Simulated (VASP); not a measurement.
# Hg4Pt (Im-3m) in VASP: relaxation of cell and atoms with r2SCAN

Aim: the relaxation of cell and atoms of Hg4Pt with r2SCAN.

Program: VASP 6.6.1. These are calculated values, not measurements. Logs are shortened: lines on timing, memory, paths and dates and some standing lists are left out, and cuts for length are marked.

**1. The cell of the first run**

Symmetry: Im-3m, No. 229, cubic system. The conventional cell has a = 6.325 Å, b = 6.325 Å, c = 6.325 Å, α = 90.00°, β = 90.00°, γ = 90.00°. Within 3.6 Å of Hg (site symmetry -3m) lie 2 Pt at 2.74 Å and 6 Hg at 3.16 Å. Within 3.6 Å of Pt (site symmetry m-3m) lie 8 Hg at 2.74 Å.

**2. Relaxation of cell and atoms, r2SCAN, target pressure -2 GPa, at which the enthalpy is minimised**

Contents of POSCAR:

```
Hg4Pt
1.0
   -3.1624246426      3.1624246426      3.1624246426
    3.1624246426     -3.1624246426      3.1624246426
    3.1624246426      3.1624246426     -3.1624246426
Hg Pt
4 1
Direct
    0.5000000000      0.5000000000      0.5000000000
    0.5000000000      0.0000000000      0.0000000000
    0.0000000000      0.0000000000      0.5000000000
    0.0000000000      0.5000000000      0.0000000000
    0.0000000000      0.0000000000      0.0000000000
```

Contents of INCAR.step1:

```
  ALGO = Normal
  EDIFF = 1E-4
  ENCUT = 600
  GGA = PE
  ISMEAR = 0
  LASPH = T
  LCHARG = F
  LREAL = F
  LWAVE = T
  NELM = 80
  PREC = Accurate
  SIGMA = 0.1
```

Contents of INCAR.step2:

```
  ALGO = Normal
  EDIFF = 1E-7
  EDIFFG = -0.008
  ENCUT = 600
  IBRION = 2
  ISIF = 3
  ISMEAR = 0
  ISTART = 1
  LASPH = T
  LCHARG = F
  LMIXTAU = T
  LREAL = F
  LWAVE = F
  METAGGA = R2SCAN
  NELM = 80
  NSW = 70
  PREC = Accurate
  PSTRESS = -20.0
  SIGMA = 0.1
```

Contents of KPOINTS:

```
k-points
0
Gamma
  8 8 8
```

Potentials or basis: VASP PAW PBE potentials, release 64 (Hg, Pt).

Launch:

```sh
> cat potpaw_PBE.64/Hg/POTCAR potpaw_PBE.64/Pt/POTCAR > POTCAR
> cp INCAR.step1 INCAR
> mpirun -np 1 vasp_std > vasp.out
> cp INCAR.step2 INCAR
> mpirun -np 1 vasp_std > vasp.out
```

OUTCAR:

```text
EDIFF = 1E-7
   EDIFFG = -0.008
   ENCUT = 600
   IBRION = 2
   ISIF = 3
   ISMEAR = 0
   ISTART = 1
   LASPH = T
   LREAL = F
   METAGGA = R2SCAN
   NELM = 80
   NSW = 70
   PREC = Accurate
   PSTRESS = -20.0

 ion  position               nearest neighbor table
   1  0.500  0.500  0.500-   5 2.74   5 2.74   4 3.16   2 3.16   2 3.16   4 3.16   3 3.16   3 3.16

   2  0.500  0.000  0.000-   5 2.74   5 2.74   4 3.16   1 3.16   1 3.16   3 3.16   3 3.16   4 3.16

   3  0.000  0.000  0.500-   5 2.74   5 2.74   4 3.16   1 3.16   2 3.16   4 3.16   2 3.16   1 3.16

   4  0.000  0.500  0.000-   5 2.74   5 2.74   3 3.16   1 3.16   2 3.16   3 3.16   1 3.16   2 3.16

   5  0.000  0.000  0.000-   1 2.74   2 2.74   3 2.74   4 2.74   3 2.74   4 2.74   2 2.74   1 2.74

  LATTYP: Found a body centered cubic cell.
 ALAT       =     6.3248492852

  Lattice vectors:

 A1 = (  -3.1624246426,   3.1624246426,   3.1624246426)
 A2 = (   3.1624246426,  -3.1624246426,   3.1624246426)
 A3 = (   3.1624246426,   3.1624246426,  -3.1624246426)

Analysis of symmetry for initial positions (statically):
=====================================================================
 Subroutine PRICEL returns:
 Original cell was already a primitive cell.

 Routine SETGRP: Setting up the symmetry group for a
 body centered cubic supercell.

 Subroutine GETGRP returns: Found 48 space group operations
 (whereof 48 operations were pure point group operations)
 out of a pool of 48 trial point group operations.

The static configuration has the point symmetry O_h .

Analysis of symmetry for dynamics (positions and initial velocities):
=====================================================================
 Subroutine PRICEL returns:
 Original cell was already a primitive cell.

 Routine SETGRP: Setting up the symmetry group for a
 body centered cubic supercell.

 Subroutine GETGRP returns: Found 48 space group operations
 (whereof 48 operations were pure point group operations)
 out of a pool of 48 trial point group operations.

The dynamic configuration has the point symmetry O_h .

 Subroutine INISYM returns: Found 48 space group operations
 (whereof 48 operations are pure point group operations),
 and found     1 'primitive' translations

[... 103 lines left out ...]
   NSW    =     70    number of steps for IOM
   IBRION =      2    ionic relax: 0-MD 1-quasi-New 2-CG
   NFREE  =      1    steps in history (QN), initial steepest desc. (CG)
   ISIF   =      3    stress and relaxation
   ISYM   =      2    0-nonsym 1-usesym 2-fastsym
   POTIM  = 0.5000    time-step for ionic-motion
   TEBEG  =    0.0;   TEEND  =   0.0 temperature during run
   PSTRESS=  -20.0 pullay stress
   NELECT =      58.0000    total number of electrons
   NUPDOWN=      -1.0000    fix difference up-down
   EMIN   =  10.00;   EMAX   =-10.00  energy-range for DOS
   EFERMI =   0.00;   METHOD = LEGACY
   ISMEAR =     0;   SIGMA  =   0.10  broadening in eV -4-tet -1-fermi 0-gaus
   EFERMI_NEDOS =   21; number of points for ismear=-14 and -15
   IALGO  =     38    algorithm
   IMIX   =      4    mixing-type and parameters
     AMIX     =   0.40;   BMIX     =  1.00
     AMIX_MAG =   1.60;   BMIX_MAG =  1.00
  volume/ion in A,a.u.               =      25.30       170.74
  Fermi-wavevector in a.u.,A,eV,Ry     =   1.262343  2.385482 21.681011  1.593509
  Thomas-Fermi vector in A             =   2.395756
   LORBIT       =      0    0 simple, 1 ext, 2 COOP (PROOUT), +10 PAW based schemes
   METAGGA = R2SCAN    functional components
   LHFCALC =     F    Hartree Fock is set to
   AEXX    =    0.0000 exact exchange contribution
   IVDW    =     0    specifies the selected vdW correction
   LEPSILON=     F    determine dielectric tensor
   LRPA    =     F    only Hartree local field effects (RPA)
 conjugate gradient relaxation of ions
 non-spin polarized calculation
 Gauss-broadening in eV      SIGMA  =   0.10
  energy-cutoff  :      600.00
  volume of cell :      126.51
 maximum number of plane-waves:      4260
 NGX is ok and might be reduce to    48
   NGX = 21   NGY = 21   NGZ = 21

--------------------------------------- Ionic step        1  -------------------------------------------

 number of electron      58.0000007 magnetization

 Free energy of the ion-electron system (eV)
  ---------------------------------------------------
  ext. energy  EPLUGINS =         0.00000000
  ---------------------------------------------------
  free energy    TOTEN  =      -249.58420365 eV

  energy without entropy =     -249.57848142  energy(sigma->0) =     -249.58134254

------------------------ aborting loop because EDIFF is reached ----------------------------------------

  FORCE on cell =-STRESS in cart. coord.  units (eV):
  Direction    XX          YY          ZZ          XY          YZ          ZX
  --------------------------------------------------------------------------------------
  -------------------------------------------------------------------------------------
  Total       -0.5447674     -0.5447674     -0.5447674     -0.0000000      0.0000000     -0.0000000
  in kB       -6.8992388     -6.8992388     -6.8992388     -0.0000000      0.0000000     -0.0000000
  external PRESSURE =      13.1007612 kB  Pullay stress =     -20.0000000 kB
[... 69 lines left out ...]
--------------------------------------- Ionic step        3  -------------------------------------------

 number of electron      57.9999997 magnetization

 Free energy of the ion-electron system (eV)
  ---------------------------------------------------
  ext. energy  EPLUGINS =         0.00000000
  ---------------------------------------------------
  free energy    TOTEN  =      -249.56308875 eV

  energy without entropy =     -249.55731937  energy(sigma->0) =     -249.56020406

 E-fermi :   2.9098     XC(G=0): -10.8315

 val. band max:        2.8367223897   @ k =   0.0000   0.0000   0.0000
 cond. band min:       2.9364792207   @ k =   0.1250   0.0000   0.0000
 fundamental gap:      0.0997568310
 Fermi energy:         2.9097862048

 k-point     1 :       0.0000    0.0000    0.0000
  band No.  band energies     occupation
      1      -6.7285      2.00000
      2      -5.6877      2.00000
      3      -5.6877      2.00000
      4      -5.5463      2.00000
      5      -5.5463      2.00000
      6      -5.5463      2.00000
[... 877 lines left out ...]
     33       6.0440      0.00000
     34       6.7985      0.00000

 [... further k-points ...]

------------------------ aborting loop because EDIFF is reached ----------------------------------------

  FORCE on cell =-STRESS in cart. coord.  units (eV):
  Direction    XX          YY          ZZ          XY          YZ          ZX
  --------------------------------------------------------------------------------------
  -------------------------------------------------------------------------------------
  Total       -1.6045172     -1.6045172     -1.6045172      0.0000000      0.0000000      0.0000000
  in kB      -19.9290091    -19.9290091    -19.9290091      0.0000000      0.0000000      0.0000000
  external PRESSURE =       0.0709909 kB  Pullay stress =     -20.0000000 kB
[... 24 lines left out ...]
  energy  without entropy=     -249.5573193657  energy(sigma->0) =     -249.56020406

  enthalpy is  TOTEN    =      -251.1733215299 eV   P V=       -1.6102327839

 reached required accuracy - stopping structural energy minimisation
```

OUTCAR.step1:

```text
EDIFF = 1E-4
   ENCUT = 600
   GGA = PE
   ISMEAR = 0
[... 1125 lines left out ...]
     -1.58121      1.58121      1.58121        -0.000000     -0.000000      0.000000
      1.58121      1.58121     -1.58121         0.000000      0.000000      0.000000
      1.58121     -1.58121      1.58121        -0.000000      0.000000     -0.000000
      0.00000      0.00000      0.00000        -0.000000     -0.000000     -0.000000
 -----------------------------------------------------------------------------------
    total drift:                                0.000000      0.000000     -0.000000

  FREE ENERGIE OF THE ION-ELECTRON SYSTEM (eV)
  ---------------------------------------------------
  free  energy   TOTEN  =        -7.2951706135 eV

  energy  without entropy=       -7.2891105242  energy(sigma->0) =       -7.29214057
```

Wall time 53 min (1 thread of Oxide Virtual Turin-like, shared host); peak memory 0.41 GiB.

Results:

* Free energy: -249.5631 eV
* Relaxed volume: 25.80 Å³/atom
* Relaxed cell: a = 5.513 Å, b = 5.513 Å, c = 5.513 Å, α = 109.47°, β = 109.47°, γ = 109.47°
* Space group after relaxing (to 0.1 Å): Im-3m (No. 229)
* Energy change on relaxing (the run minimises the enthalpy): +4.2 meV/atom
* Ionic steps: 3
* Pressure after relaxing: -2.0 GPa
* Band gap on the k mesh: zero (bands 29 and 30 overlap by 0.62 eV)

The path:
| step | energy change (eV) | largest force (eV/Å) | pressure (GPa) | volume (Å³) |
| --- | --- | --- | --- | --- |
| 1 | 0.0000 | 0.0000 | -0.69 | 126.51 |
| 2 | 0.0405 | 0.0000 | -2.63 | 130.33 |
| 3 | 0.0211 | 0.0000 | -1.99 | 128.99 |

Final structure:
```
CELL_PARAMETERS angstrom
-3.18300 3.18300 3.18300
3.18300 -3.18300 3.18300
3.18300 3.18300 -3.18300
ATOMIC_POSITIONS crystal
Hg 0.50000 0.50000 0.50000
Hg 0.50000 0.00000 0.00000
Hg 0.00000 0.00000 0.50000
Hg 0.00000 0.50000 0.00000
Pt 0.00000 0.00000 0.00000
```

Caveat: the cell is relaxed towards a set pressure, so the run minimises the enthalpy, not the energy; the PAW data sets were made with another functional, which shifts forces and pressure a little; spin-orbit coupling is left out, which moves the levels of the heavy elements. Zero-point motion and thermal expansion aren't in these numbers.

The gap in the log of VASP goes by the Fermi energy; the results here count the filled bands.